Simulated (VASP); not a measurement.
# CoO: the band gap up a ladder of functionals, part 2 of 2

How does the gap of CoO depend on the functional? The start is a cell from a database of measured crystal structures.

VASP 6.6.1, plane waves and PAW; the level of theory is named at each step.

So far. Step 7 (Bands with PBEsol): There is no gap at this level. Step 8 (Bands with PBE): There is no gap at this level.

## (9) Bands with r2SCAN

This step: r2SCAN, spin-polarised from an antiferromagnetic start; plane waves and PAW (Co, O) (VASP 6.6.1).

r2SCAN adds the kinetic-energy density, costs more than a GGA and is run with LASPH.

INCAR reads:

```
SYSTEM = CoO
PREC = Accurate
ENCUT = 520
EDIFF = 1E-06
NELM = 100
ISMEAR = 0
SIGMA = 0.02
LREAL = .FALSE.
ALGO = Normal
METAGGA = R2SCAN
LASPH = .TRUE.
NBANDS = 31
ISPIN = 2
MAGMOM = 2.77 -2.77 -0.11 0.11
LMAXMIX = 4
LORBIT = 11
LWAVE = .FALSE.
LCHARG = .FALSE.
KPAR = 4
```

POSCAR reads:

```
CoO
1.0
    0.0000000000      4.2630000000      4.2630000000
    2.1315000000      2.1315000000      4.2630000000
    2.1315000000      2.1315000000      0.0000000000
Co O
2 2
Direct
    0.0000000000      0.0000000000      0.0000000000
    0.5000000000      0.0000000000      0.0000000000
    0.0000000000      0.5000000000      0.5000000000
    0.5000000000      0.5000000000      0.5000000000
```

KPOINTS reads:

```
Automatic mesh
0
Gamma
6 6 6
0 0 0
```

KPOINTS_OPT reads:

```
Line mode
16
Line-mode
Reciprocal
  0.00000000   0.00000000   0.00000000 GAMMA
 -0.50000000   0.00000000   0.00000000 X

 -0.50000000   0.00000000   0.00000000 X
  0.00000000   0.50000000   0.50000000 M

  0.00000000   0.50000000   0.50000000 M
  0.00000000   0.00000000   0.00000000 GAMMA

  0.00000000   0.00000000   0.00000000 GAMMA
 -0.50000000  -0.50000000   0.00000000 Z

 -0.50000000  -0.50000000   0.00000000 Z
 -1.00000000  -0.50000000   0.00000000 R

 -1.00000000  -0.50000000   0.00000000 R
 -0.50000000   0.00000000   0.50000000 A

 -0.50000000   0.00000000   0.50000000 A
 -0.50000000  -0.50000000   0.00000000 Z

 -0.50000000   0.00000000   0.00000000 X
 -1.00000000  -0.50000000   0.00000000 R

  0.00000000   0.50000000   0.50000000 M
 -0.50000000   0.00000000   0.50000000 A
```

Potentials, in the order of the species: Co and O (PBE family, release 64).

The run is started by

```sh
$ mpirun -np 4 vasp_std
```

The job ended after 2.8 min (4 MPI ranks of Intel Xeon 6975P-C (Granite Rapids), shared host; peak memory 1.3 GiB; 11 min of CPU time).

Both spin channels agree. Electronic bands along the path, in eV, zero at the Fermi level; # counts the bands kept:

| point | #10 | #11 | #12 | #13 | #14 | #15 | #16 | #17 |
| --- | --- | --- | --- | --- | --- | --- | --- | --- |
| Γ | -2.43 | -2.43 | -0.69 | -0.51 | -0.51 | 0.79 | 1.83 | 2.60 |
| 0.53 of the way | -1.73 | -1.39 | -0.57 | -0.32 | 0.29 | 2.15 | 2.70 | 4.41 |
| X | -1.48 | -0.62 | -0.40 | -0.16 | 0.99 | 2.79 | 3.16 | 7.30 |
| 0.53 of the way | -2.23 | -1.97 | -0.65 | -0.45 | 1.10 | 1.99 | 2.79 | 7.39 |
| M | -3.19 | -2.91 | -0.70 | -0.70 | 1.17 | 1.38 | 2.72 | 6.56 |
| 0.47 of the way | -1.90 | -1.83 | -0.63 | -0.36 | 0.83 | 1.62 | 2.81 | 6.19 |
| Γ | -2.43 | -2.43 | -0.69 | -0.51 | -0.51 | 0.79 | 1.83 | 2.60 |
| 0.47 of the way | -1.90 | -1.90 | -0.72 | -0.40 | -0.40 | 0.78 | 2.61 | 3.35 |
| Z | -1.55 | -1.55 | -0.75 | -0.25 | -0.25 | 0.78 | 2.80 | 5.53 |
| 0.47 of the way | -1.73 | -0.55 | -0.25 | -0.14 | 0.11 | 1.92 | 3.73 | 5.95 |
| R | -0.97 | -0.35 | 0.20 | 0.41 | 1.00 | 3.18 | 4.47 | 5.77 |
| 0.53 of the way | -1.83 | -0.57 | -0.33 | -0.32 | 1.11 | 1.96 | 4.04 | 8.34 |
| A | -1.94 | -1.26 | -0.60 | -0.60 | 1.17 | 1.38 | 3.58 | 8.85 |
| 0.53 of the way | -1.69 | -0.40 | -0.17 | 0.02 | 0.66 | 1.57 | 4.26 | 7.00 |
| Z | -1.55 | -1.55 | -0.75 | -0.25 | -0.25 | 0.78 | 2.80 | 5.53 |
| jump to X | -1.48 | -0.62 | -0.40 | -0.16 | 0.99 | 2.79 | 3.16 | 7.30 |
| 0.53 of the way | -1.06 | -0.87 | -0.01 | 0.08 | 0.99 | 3.17 | 3.65 | 6.62 |
| R | -0.97 | -0.35 | 0.20 | 0.41 | 1.00 | 3.18 | 4.47 | 5.77 |
| jump to M | -3.19 | -2.91 | -0.70 | -0.70 | 1.17 | 1.38 | 2.72 | 6.56 |
| 0.47 of the way | -2.48 | -1.88 | -0.66 | -0.66 | 1.17 | 1.38 | 3.18 | 7.38 |
| A | -1.94 | -1.26 | -0.60 | -0.60 | 1.17 | 1.38 | 3.58 | 8.85 |

Of the projections kept (Co, O), the largest for each band there; the rest of the weight can lie on other orbitals:

| point | #10 | #11 | #12 | #13 | #14 | #15 | #16 | #17 |
| --- | --- | --- | --- | --- | --- | --- | --- | --- |
| Γ | Co 1.00 | Co 1.00 | Co 1.00 | Co 1.00 | Co 1.00 | Co 1.00 | Co 0.64 | Co 0.97 |
| X | Co 0.77 | Co 1.00 | Co 0.54 | Co 0.84 | Co 0.95 | Co 0.97 | Co 0.77 | O 0.52 |
| M | Co 1.00 | Co 0.99 | Co 1.00 | Co 1.00 | Co 1.00 | Co 0.96 | Co 0.99 | Co 0.96 |
| Γ | Co 1.00 | Co 1.00 | Co 1.00 | Co 1.00 | Co 1.00 | Co 1.00 | Co 0.64 | Co 0.97 |
| Z | Co 0.77 | Co 0.77 | Co 1.00 | Co 0.92 | Co 0.92 | Co 1.00 | Co 0.91 | O 0.52 |
| R | Co 0.85 | Co 0.86 | Co 0.69 | Co 0.63 | Co 0.95 | Co 0.76 | Co 0.82 | Co 0.77 |

There is no gap at this level.

Of the bands kept, 3 cross the Fermi level on this path.

## (10) Bands with TB-mBJ

This step: TB-mBJ, spin-polarised from an antiferromagnetic start; plane waves and PAW (Co, O) (VASP 6.6.1).

TB-mBJ is a local potential fitted to gaps: it costs far less than a hybrid but gives no energy.

Changes to INCAR since step 9:

```diff
@@ -4,3 +4,3 @@
 EDIFF = 1E-06
-NELM = 100
+NELM = 150
 ISMEAR = 0
@@ -9,3 +9,3 @@
 ALGO = Normal
-METAGGA = R2SCAN
+METAGGA = MBJ
 LASPH = .TRUE.
```

POSCAR is that of step 9.

KPOINTS is that of step 9.

KPOINTS_OPT is that of step 9.

The run is started by

```sh
$ mpirun -np 4 vasp_std
```

Wall time 1.9 min (4 MPI ranks); peak memory 1.3 GiB; 7.4 min of CPU time.

This functional is a potential without an energy, so its energies, forces and stress mean nothing and are not read.

Both spin channels agree. Electronic bands along the path, in eV, zero at the valence-band top; v1 is the highest filled band, c1 the lowest empty one:

| point | v4 | v3 | v2 | v1 | c1 | c2 | c3 | c4 |
| --- | --- | --- | --- | --- | --- | --- | --- | --- |
| Γ | -2.41 | -2.41 | -1.14 | -1.14 | 0.88 | 1.58 | 2.73 | 4.72 |
| 0.53 of the way | -1.82 | -1.78 | -1.21 | -0.98 | 1.79 | 2.77 | 4.56 | 5.42 |
| X | -1.57 | -1.28 | -0.85 | -0.83 | 2.50 | 3.70 | 4.89 | 8.05 |
| 0.53 of the way | -2.32 | -2.29 | -1.20 | -1.05 | 2.65 | 2.67 | 4.94 | 8.29 |
| M | -3.05 | -2.88 | -1.23 | -1.23 | 2.12 | 2.77 | 4.92 | 7.64 |
| 0.47 of the way | -2.05 | -1.89 | -1.20 | -1.01 | 2.31 | 2.38 | 4.88 | 6.96 |
| Γ | -2.41 | -2.41 | -1.14 | -1.14 | 0.88 | 1.58 | 2.73 | 4.72 |
| 0.47 of the way | -1.99 | -1.98 | -1.05 | -1.05 | 0.87 | 1.57 | 3.70 | 5.00 |
| Z | -1.66 | -1.66 | -0.94 | -0.94 | 0.86 | 1.57 | 4.53 | 6.15 |
| 0.47 of the way | -1.75 | -0.94 | -0.81 | -0.72 | 1.62 | 2.55 | 5.49 | 6.64 |
| R | -1.52 | -0.92 | -0.40 | 0.00 | 2.51 | 3.71 | 6.41 | 6.61 |
| 0.53 of the way | -1.84 | -1.08 | -0.97 | -0.65 | 2.64 | 2.65 | 6.03 | 9.00 |
| A | -1.96 | -1.33 | -1.22 | -1.21 | 2.12 | 2.77 | 5.63 | 9.72 |
| 0.53 of the way | -1.72 | -1.05 | -0.84 | -0.29 | 2.12 | 2.37 | 6.10 | 7.69 |
| Z | -1.66 | -1.66 | -0.94 | -0.94 | 0.86 | 1.57 | 4.53 | 6.15 |
| jump to X | -1.57 | -1.28 | -0.85 | -0.83 | 2.50 | 3.70 | 4.89 | 8.05 |
| 0.53 of the way | -1.44 | -1.33 | -0.57 | -0.49 | 2.51 | 3.71 | 5.57 | 7.42 |
| R | -1.52 | -0.92 | -0.40 | 0.00 | 2.51 | 3.71 | 6.41 | 6.61 |
| jump to M | -3.05 | -2.88 | -1.23 | -1.23 | 2.12 | 2.77 | 4.92 | 7.64 |
| 0.47 of the way | -2.47 | -1.95 | -1.21 | -1.21 | 2.12 | 2.77 | 5.30 | 8.38 |
| A | -1.96 | -1.33 | -1.22 | -1.21 | 2.12 | 2.77 | 5.63 | 9.72 |

Of the projections kept (Co, O), the largest for each band there; the rest of the weight can lie on other orbitals:

| point | v4 | v3 | v2 | v1 | c1 | c2 | c3 | c4 |
| --- | --- | --- | --- | --- | --- | --- | --- | --- |
| Γ | Co 1.00 | Co 1.00 | Co 1.00 | Co 1.00 | Co 1.00 | Co 1.00 | Co 0.69 | Co 0.97 |
| X | Co 0.80 | Co 1.00 | Co 0.53 | Co 0.84 | Co 0.96 | Co 0.81 | Co 0.97 | Co 0.56 |
| M | Co 1.00 | Co 0.99 | Co 1.00 | Co 1.00 | Co 0.96 | Co 1.00 | Co 0.99 | Co 0.97 |
| Γ | Co 1.00 | Co 1.00 | Co 1.00 | Co 1.00 | Co 1.00 | Co 1.00 | Co 0.69 | Co 0.97 |
| Z | Co 0.81 | Co 0.82 | Co 0.92 | Co 0.92 | Co 1.00 | Co 1.00 | Co 0.88 | Co 0.58 |
| R | Co 0.89 | Co 0.91 | Co 0.64 | Co 0.60 | Co 0.96 | Co 0.81 | Co 0.87 | Co 0.80 |

The gap is 0.86 eV, indirect, from R to Z. LDA gave none; this run took 2.3 times the core time.

## (11) Bands with BLYP

This step: BLYP, spin-polarised from an antiferromagnetic start; plane waves and PAW (Co, O) (VASP 6.6.1).

BLYP comes from molecular chemistry and underbinds dense solids.

INCAR reads:

```
SYSTEM = CoO
PREC = Accurate
ENCUT = 520
EDIFF = 1E-06
NELM = 100
ISMEAR = 0
SIGMA = 0.02
LREAL = .FALSE.
ALGO = Normal
GGA = B5
ALDAX = 1
AGGAX = 1
AGGAC = 1
ALDAC = 0
NBANDS = 31
ISPIN = 2
MAGMOM = 2.77 -2.77 -0.11 0.11
LASPH = .TRUE.
LMAXMIX = 4
LORBIT = 11
LWAVE = .FALSE.
LCHARG = .FALSE.
KPAR = 4
```

POSCAR is that of step 10.

KPOINTS is that of step 10.

KPOINTS_OPT is that of step 10.

The run is started by

```sh
$ mpirun -np 4 vasp_std
```

It took 58 s on 4 MPI ranks; peak memory 1.2 GiB; 3.7 min of CPU time.

Both spin channels agree. Electronic bands along the path, in eV, zero at the Fermi level; # counts the bands kept:

| point | #10 | #11 | #12 | #13 | #14 | #15 | #16 | #17 |
| --- | --- | --- | --- | --- | --- | --- | --- | --- |
| Γ | -2.03 | -2.03 | -1.36 | -0.26 | -0.26 | 0.31 | 0.88 | 1.63 |
| 0.53 of the way | -1.47 | -0.69 | -0.51 | -0.33 | -0.14 | 1.09 | 1.61 | 3.98 |
| X | -1.21 | -0.39 | -0.03 | 0.09 | 0.30 | 1.17 | 2.56 | 6.91 |
| 0.53 of the way | -1.59 | -1.09 | -0.38 | -0.24 | 0.20 | 1.09 | 1.47 | 6.98 |
| M | -2.08 | -1.82 | -0.41 | -0.41 | 0.26 | 0.87 | 0.96 | 6.22 |
| 0.47 of the way | -1.52 | -1.12 | -0.36 | -0.19 | -0.02 | 0.83 | 1.43 | 5.69 |
| Γ | -2.03 | -2.03 | -1.36 | -0.26 | -0.26 | 0.31 | 0.88 | 1.63 |
| 0.47 of the way | -1.61 | -1.45 | -1.41 | -0.16 | -0.16 | 0.30 | 1.13 | 2.86 |
| Z | -1.27 | -1.27 | -1.13 | -0.04 | -0.04 | 0.30 | 1.29 | 5.23 |
| 0.47 of the way | -1.22 | -0.67 | -0.08 | -0.05 | 0.10 | 1.40 | 2.15 | 5.68 |
| R | -0.44 | -0.04 | 0.11 | 0.60 | 0.69 | 2.58 | 2.80 | 5.69 |
| 0.53 of the way | -1.41 | -0.22 | -0.08 | 0.00 | 0.21 | 1.45 | 2.34 | 8.12 |
| A | -1.61 | -0.72 | -0.40 | -0.40 | 0.26 | 0.87 | 1.85 | 8.37 |
| 0.53 of the way | -1.33 | -0.19 | -0.15 | 0.05 | 0.46 | 0.90 | 2.72 | 6.67 |
| Z | -1.27 | -1.27 | -1.13 | -0.04 | -0.04 | 0.30 | 1.29 | 5.23 |
| jump to X | -1.21 | -0.39 | -0.03 | 0.09 | 0.30 | 1.17 | 2.56 | 6.91 |
| 0.53 of the way | -0.55 | -0.42 | 0.10 | 0.26 | 0.47 | 2.07 | 2.57 | 6.34 |
| R | -0.44 | -0.04 | 0.11 | 0.60 | 0.69 | 2.58 | 2.80 | 5.69 |
| jump to M | -2.08 | -1.82 | -0.41 | -0.41 | 0.26 | 0.87 | 0.96 | 6.22 |
| 0.47 of the way | -1.82 | -1.29 | -0.40 | -0.40 | 0.26 | 0.87 | 1.43 | 6.99 |
| A | -1.61 | -0.72 | -0.40 | -0.40 | 0.26 | 0.87 | 1.85 | 8.37 |

Of the projections kept (Co, O), the largest for each band there; the rest of the weight can lie on other orbitals:

| point | #10 | #11 | #12 | #13 | #14 | #15 | #16 | #17 |
| --- | --- | --- | --- | --- | --- | --- | --- | --- |
| Γ | Co 1.00 | Co 1.00 | Co 1.00 | Co 1.00 | Co 1.00 | Co 1.00 | Co 0.97 | Co 0.62 |
| X | Co 0.80 | Co 1.00 | Co 0.84 | Co 0.95 | Co 0.61 | Co 0.95 | Co 0.76 | O 0.52 |
| M | Co 0.99 | Co 1.00 | Co 1.00 | Co 1.00 | Co 1.00 | Co 0.96 | Co 0.98 | Co 0.95 |
| Γ | Co 1.00 | Co 1.00 | Co 1.00 | Co 1.00 | Co 1.00 | Co 1.00 | Co 0.97 | Co 0.62 |
| Z | Co 0.83 | Co 0.83 | Co 0.85 | Co 0.92 | Co 0.92 | Co 1.00 | Co 0.91 | O 0.53 |
| R | Co 0.95 | Co 0.91 | Co 0.95 | Co 0.64 | Co 0.62 | Co 0.75 | Co 0.76 | Co 0.76 |

There is no gap at this level.

Of the bands kept, 3 cross the Fermi level on this path.

## (12) Bands with SCAN

This step: SCAN, spin-polarised from an antiferromagnetic start; plane waves and PAW (Co, O) (VASP 6.6.1).

SCAN adds the kinetic-energy density; it is numerically more delicate than r2SCAN.

Changes to INCAR since step 11:

```diff
@@ -9,7 +9,4 @@
 ALGO = Normal
-GGA = B5
-ALDAX = 1
-AGGAX = 1
-AGGAC = 1
-ALDAC = 0
+METAGGA = SCAN
+LASPH = .TRUE.
 NBANDS = 31
@@ -17,3 +14,2 @@
 MAGMOM = 2.77 -2.77 -0.11 0.11
-LASPH = .TRUE.
 LMAXMIX = 4
```

POSCAR is that of step 11.

KPOINTS is that of step 11.

KPOINTS_OPT is that of step 11.

The run is started by

```sh
$ mpirun -np 4 vasp_std
```

Run time: 2.9 min. Hardware: 4 MPI ranks; peak memory 1.3 GiB.

At this level the cell is under a tension of 6.3 GPa, so at these settings it is away from equilibrium.

Both spin channels agree. Electronic bands along the path, in eV, zero at the Fermi level; # counts the bands kept:

| point | #10 | #11 | #12 | #13 | #14 | #15 | #16 | #17 |
| --- | --- | --- | --- | --- | --- | --- | --- | --- |
| Γ | -2.25 | -2.25 | -0.61 | -0.61 | -0.57 | 1.04 | 1.88 | 2.96 |
| 0.53 of the way | -1.54 | -1.22 | -0.68 | -0.42 | 0.41 | 2.39 | 3.05 | 4.49 |
| X | -1.29 | -0.76 | -0.25 | -0.22 | 1.12 | 3.16 | 3.39 | 7.38 |
| 0.53 of the way | -2.10 | -1.80 | -0.71 | -0.52 | 1.24 | 2.23 | 3.17 | 7.41 |
| M | -3.04 | -2.71 | -0.74 | -0.74 | 1.31 | 1.63 | 3.11 | 6.53 |
| 0.47 of the way | -1.73 | -1.65 | -0.70 | -0.46 | 0.95 | 1.86 | 3.18 | 6.26 |
| Γ | -2.25 | -2.25 | -0.61 | -0.61 | -0.57 | 1.04 | 1.88 | 2.96 |
| 0.47 of the way | -1.72 | -1.72 | -0.59 | -0.50 | -0.50 | 1.03 | 2.79 | 3.56 |
| Z | -1.36 | -1.35 | -0.63 | -0.37 | -0.37 | 1.03 | 3.07 | 5.60 |
| 0.47 of the way | -1.52 | -0.39 | -0.34 | -0.22 | 0.24 | 2.15 | 4.03 | 6.03 |
| R | -0.96 | -0.40 | 0.23 | 0.52 | 1.13 | 3.41 | 4.83 | 5.86 |
| 0.53 of the way | -1.62 | -0.57 | -0.42 | -0.25 | 1.24 | 2.20 | 4.39 | 8.42 |
| A | -1.74 | -1.08 | -0.71 | -0.71 | 1.31 | 1.63 | 3.93 | 8.85 |
| 0.53 of the way | -1.48 | -0.50 | -0.28 | 0.20 | 0.79 | 1.81 | 4.60 | 7.07 |
| Z | -1.36 | -1.35 | -0.63 | -0.37 | -0.37 | 1.03 | 3.07 | 5.60 |
| jump to X | -1.29 | -0.76 | -0.25 | -0.22 | 1.12 | 3.16 | 3.39 | 7.38 |
| 0.53 of the way | -0.97 | -0.89 | 0.05 | 0.06 | 1.12 | 3.40 | 4.00 | 6.72 |
| R | -0.96 | -0.40 | 0.23 | 0.52 | 1.13 | 3.41 | 4.83 | 5.86 |
| jump to M | -3.04 | -2.71 | -0.74 | -0.74 | 1.31 | 1.63 | 3.11 | 6.53 |
| 0.47 of the way | -2.32 | -1.69 | -0.72 | -0.72 | 1.31 | 1.63 | 3.55 | 7.36 |
| A | -1.74 | -1.08 | -0.71 | -0.71 | 1.31 | 1.63 | 3.93 | 8.85 |

Of the projections kept (Co, O), the largest for each band there; the rest of the weight can lie on other orbitals:

| point | #10 | #11 | #12 | #13 | #14 | #15 | #16 | #17 |
| --- | --- | --- | --- | --- | --- | --- | --- | --- |
| Γ | Co 1.00 | Co 1.00 | Co 1.00 | Co 1.00 | Co 1.00 | Co 1.00 | Co 0.64 | Co 0.97 |
| X | Co 0.78 | Co 1.00 | Co 0.83 | Co 0.54 | Co 0.95 | Co 0.97 | Co 0.78 | O 0.52 |
| M | Co 1.00 | Co 0.99 | Co 1.00 | Co 1.00 | Co 1.00 | Co 0.96 | Co 0.99 | Co 0.96 |
| Γ | Co 1.00 | Co 1.00 | Co 1.00 | Co 1.00 | Co 1.00 | Co 1.00 | Co 0.64 | Co 0.97 |
| Z | Co 0.79 | Co 0.79 | Co 1.00 | Co 0.91 | Co 0.91 | Co 1.00 | Co 0.91 | O 0.52 |
| R | Co 0.90 | Co 0.90 | Co 0.63 | Co 0.59 | Co 0.95 | Co 0.77 | Co 0.82 | Co 0.78 |

There is no gap at this level.

## (13) Starting orbitals for the hybrid

This step: PBE, spin-polarised from an antiferromagnetic start; plane waves and PAW (Co, O) (VASP 6.6.1).

A hybrid converges badly from random orbitals, so a cheap semilocal run writes a WAVECAR on the same mesh first.

INCAR reads:

```
SYSTEM = CoO
PREC = Accurate
ENCUT = 520
EDIFF = 1E-05
NELM = 100
ISMEAR = 0
SIGMA = 0.02
LREAL = .FALSE.
ALGO = Normal
GGA = PE
NBANDS = 23
ISPIN = 2
MAGMOM = 2.77 -2.77 -0.11 0.11
LASPH = .TRUE.
LMAXMIX = 4
LORBIT = 11
LWAVE = .TRUE.
LCHARG = .FALSE.
KPAR = 4
```

POSCAR is that of step 12.

KPOINTS is that of step 12.

The run is started by

```sh
$ mpirun -np 4 vasp_std
```

The job ended after 18 s (4 MPI ranks; peak memory 1 GiB).

At this level the cell is under a tension of 4.7 GPa, so at these settings it is away from equilibrium.

Numbers from this step:

```yaml
scf_cycles: 16
bands: 23
free_energy_toten: -25.99 eV
energy_at_zero_smearing: -25.99 eV
fermi_energy: 7.796 eV
pressure: -4.739 GPa
```

Spin moment in the PAW sphere by atom:

| atom | spin moment in the PAW sphere (μB) |
| --- | --- |
| Co1 | 2.31 |
| Co2 | -2.31 |
| O3 | -0.09 |
| O4 | 0.09 |

## (14) Bands with HSE06

This step: HSE06, spin-polarised from an antiferromagnetic start; plane waves and PAW (Co, O) (VASP 6.6.1).

HSE06 mixes in a quarter of exact exchange at short range, at far higher cost; in semiconductors this cures much of the gap error, while metals seldom gain.

INCAR reads:

```
SYSTEM = CoO
PREC = Accurate
ENCUT = 520
EDIFF = 1E-06
NELM = 100
ISMEAR = 0
SIGMA = 0.02
LREAL = .FALSE.
ALGO = Normal
LHFCALC = .TRUE.
AEXX = 0.25
GGA = PE
HFSCREEN = 0.2
LASPH = .TRUE.
NBANDS = 23
ISPIN = 2
MAGMOM = 2.77 -2.77 -0.11 0.11
LMAXMIX = 4
PRECFOCK = Fast
LORBIT = 11
LWAVE = .FALSE.
LCHARG = .FALSE.
KPAR = 4
```

POSCAR is that of step 13.

KPOINTS is that of step 13.

Changes to KPOINTS_OPT since step 12:

```diff
@@ -1,3 +1,3 @@
 Line mode
-16
+6
 Line-mode
```

The run starts from files that an earlier step left in the folder.

The run is started by

```sh
$ mpirun -np 4 vasp_std
```

Run time: 1.5 h. Hardware: 4 MPI ranks.

The run was cut off at its time limit.

More ranks or a longer limit would be the way on.

## (15) Bands with HSEsol

This step: HSEsol, spin-polarised from an antiferromagnetic start; plane waves and PAW (Co, O) (VASP 6.6.1).

HSEsol is the screened hybrid built on PBEsol.

Changes to INCAR since step 14:

```diff
@@ -11,3 +11,3 @@
 AEXX = 0.25
-GGA = PE
+GGA = PS
 HFSCREEN = 0.2
```

POSCAR is that of step 14.

KPOINTS is that of step 14.

KPOINTS_OPT is that of step 14.

The run is started by

```sh
$ mpirun -np 4 vasp_std
```

It took 1.5 h on 4 MPI ranks.

The run was cut off at its time limit.

More ranks or a longer limit would be the way on.

## (16) The ladder as a table

This step: ladder of functionals on one cell; plane waves and PAW (VASP 6.6.1).

No new run; the numbers come from the runs before.

A gap of 0 means none; cost is the wall time of each run, as given at its step, times its ranks, without the set-up around it; direct gaps are within one spin. Results by level, by row:

| level | gap (eV) | least direct gap (eV) | pressure (GPa) | largest site moment (μB) | cost (core minutes) |
| --- | --- | --- | --- | --- | --- |
| LDA | 0 | - | -22.51 | 2.192 | 3.2 |
| PBEsol | 0 | - | -13.61 | 2.344 | 3 |
| PBE | 0 | - | -5.04 | 2.312 | 3.27 |
| r2SCAN | 0 | - | -4.96 | 2.6 | 11.1 |
| TB-mBJ | 0.856 | 1.795 | - | 2.781 | 7.47 |
| BLYP | 0 | - | 1.06 | 2.162 | 3.87 |
| SCAN | 0 | - | -6.29 | 2.566 | 11.6 |

## (17) Results

| Item | Value |
| --- | --- |
| gap, LDA | none |
| gap, PBEsol | none |
| gap, PBE | none |
| gap, r2SCAN | none |
| gap, TB-mBJ | 0.856 eV |
| gap, BLYP | none |
| gap, SCAN | none |

**Reading.** For CoO the functional decides between no gap (LDA) and 0.856 eV (TB-mBJ), while across these levels the cost spans a factor of 3.9. LDA, PBEsol, PBE, r2SCAN, BLYP and SCAN give no gap, while the others do. All levels use one geometry and one mesh, kept coarse to afford the hybrids, so no gap here is fully converged. Costs come from a shared host. Not obtained: HSE06, because the run hit its time limit. Not obtained: HSEsol, because the run hit its time limit. A metal found without U or exact exchange in such a compound may be an artefact of the functional and of the small cell. Only a few collinear orders were tried, on the cell as listed. These are single-particle gaps of a static lattice, without excitons or temperature.

[Lines on the potential files, build, host, timing and source positions are cut from VASP's logs without a mark.]

[Logs are printed without paths, hosts, clocks, repeated set-up lines and the standing remarks that a program may print on its own settings, such as how far it seeks lower states.]

[Hosts, paths, dates, database ids (printed as entryN), source tags and the programs' standing remarks are cut or masked in the printed files.]

[A measured line is paired with the nearest computed mode of its activity, which favours agreement.]

[In band tables of VASP the shares of atoms and orbitals are scaled to a sum of 1 inside the atoms' spheres.]
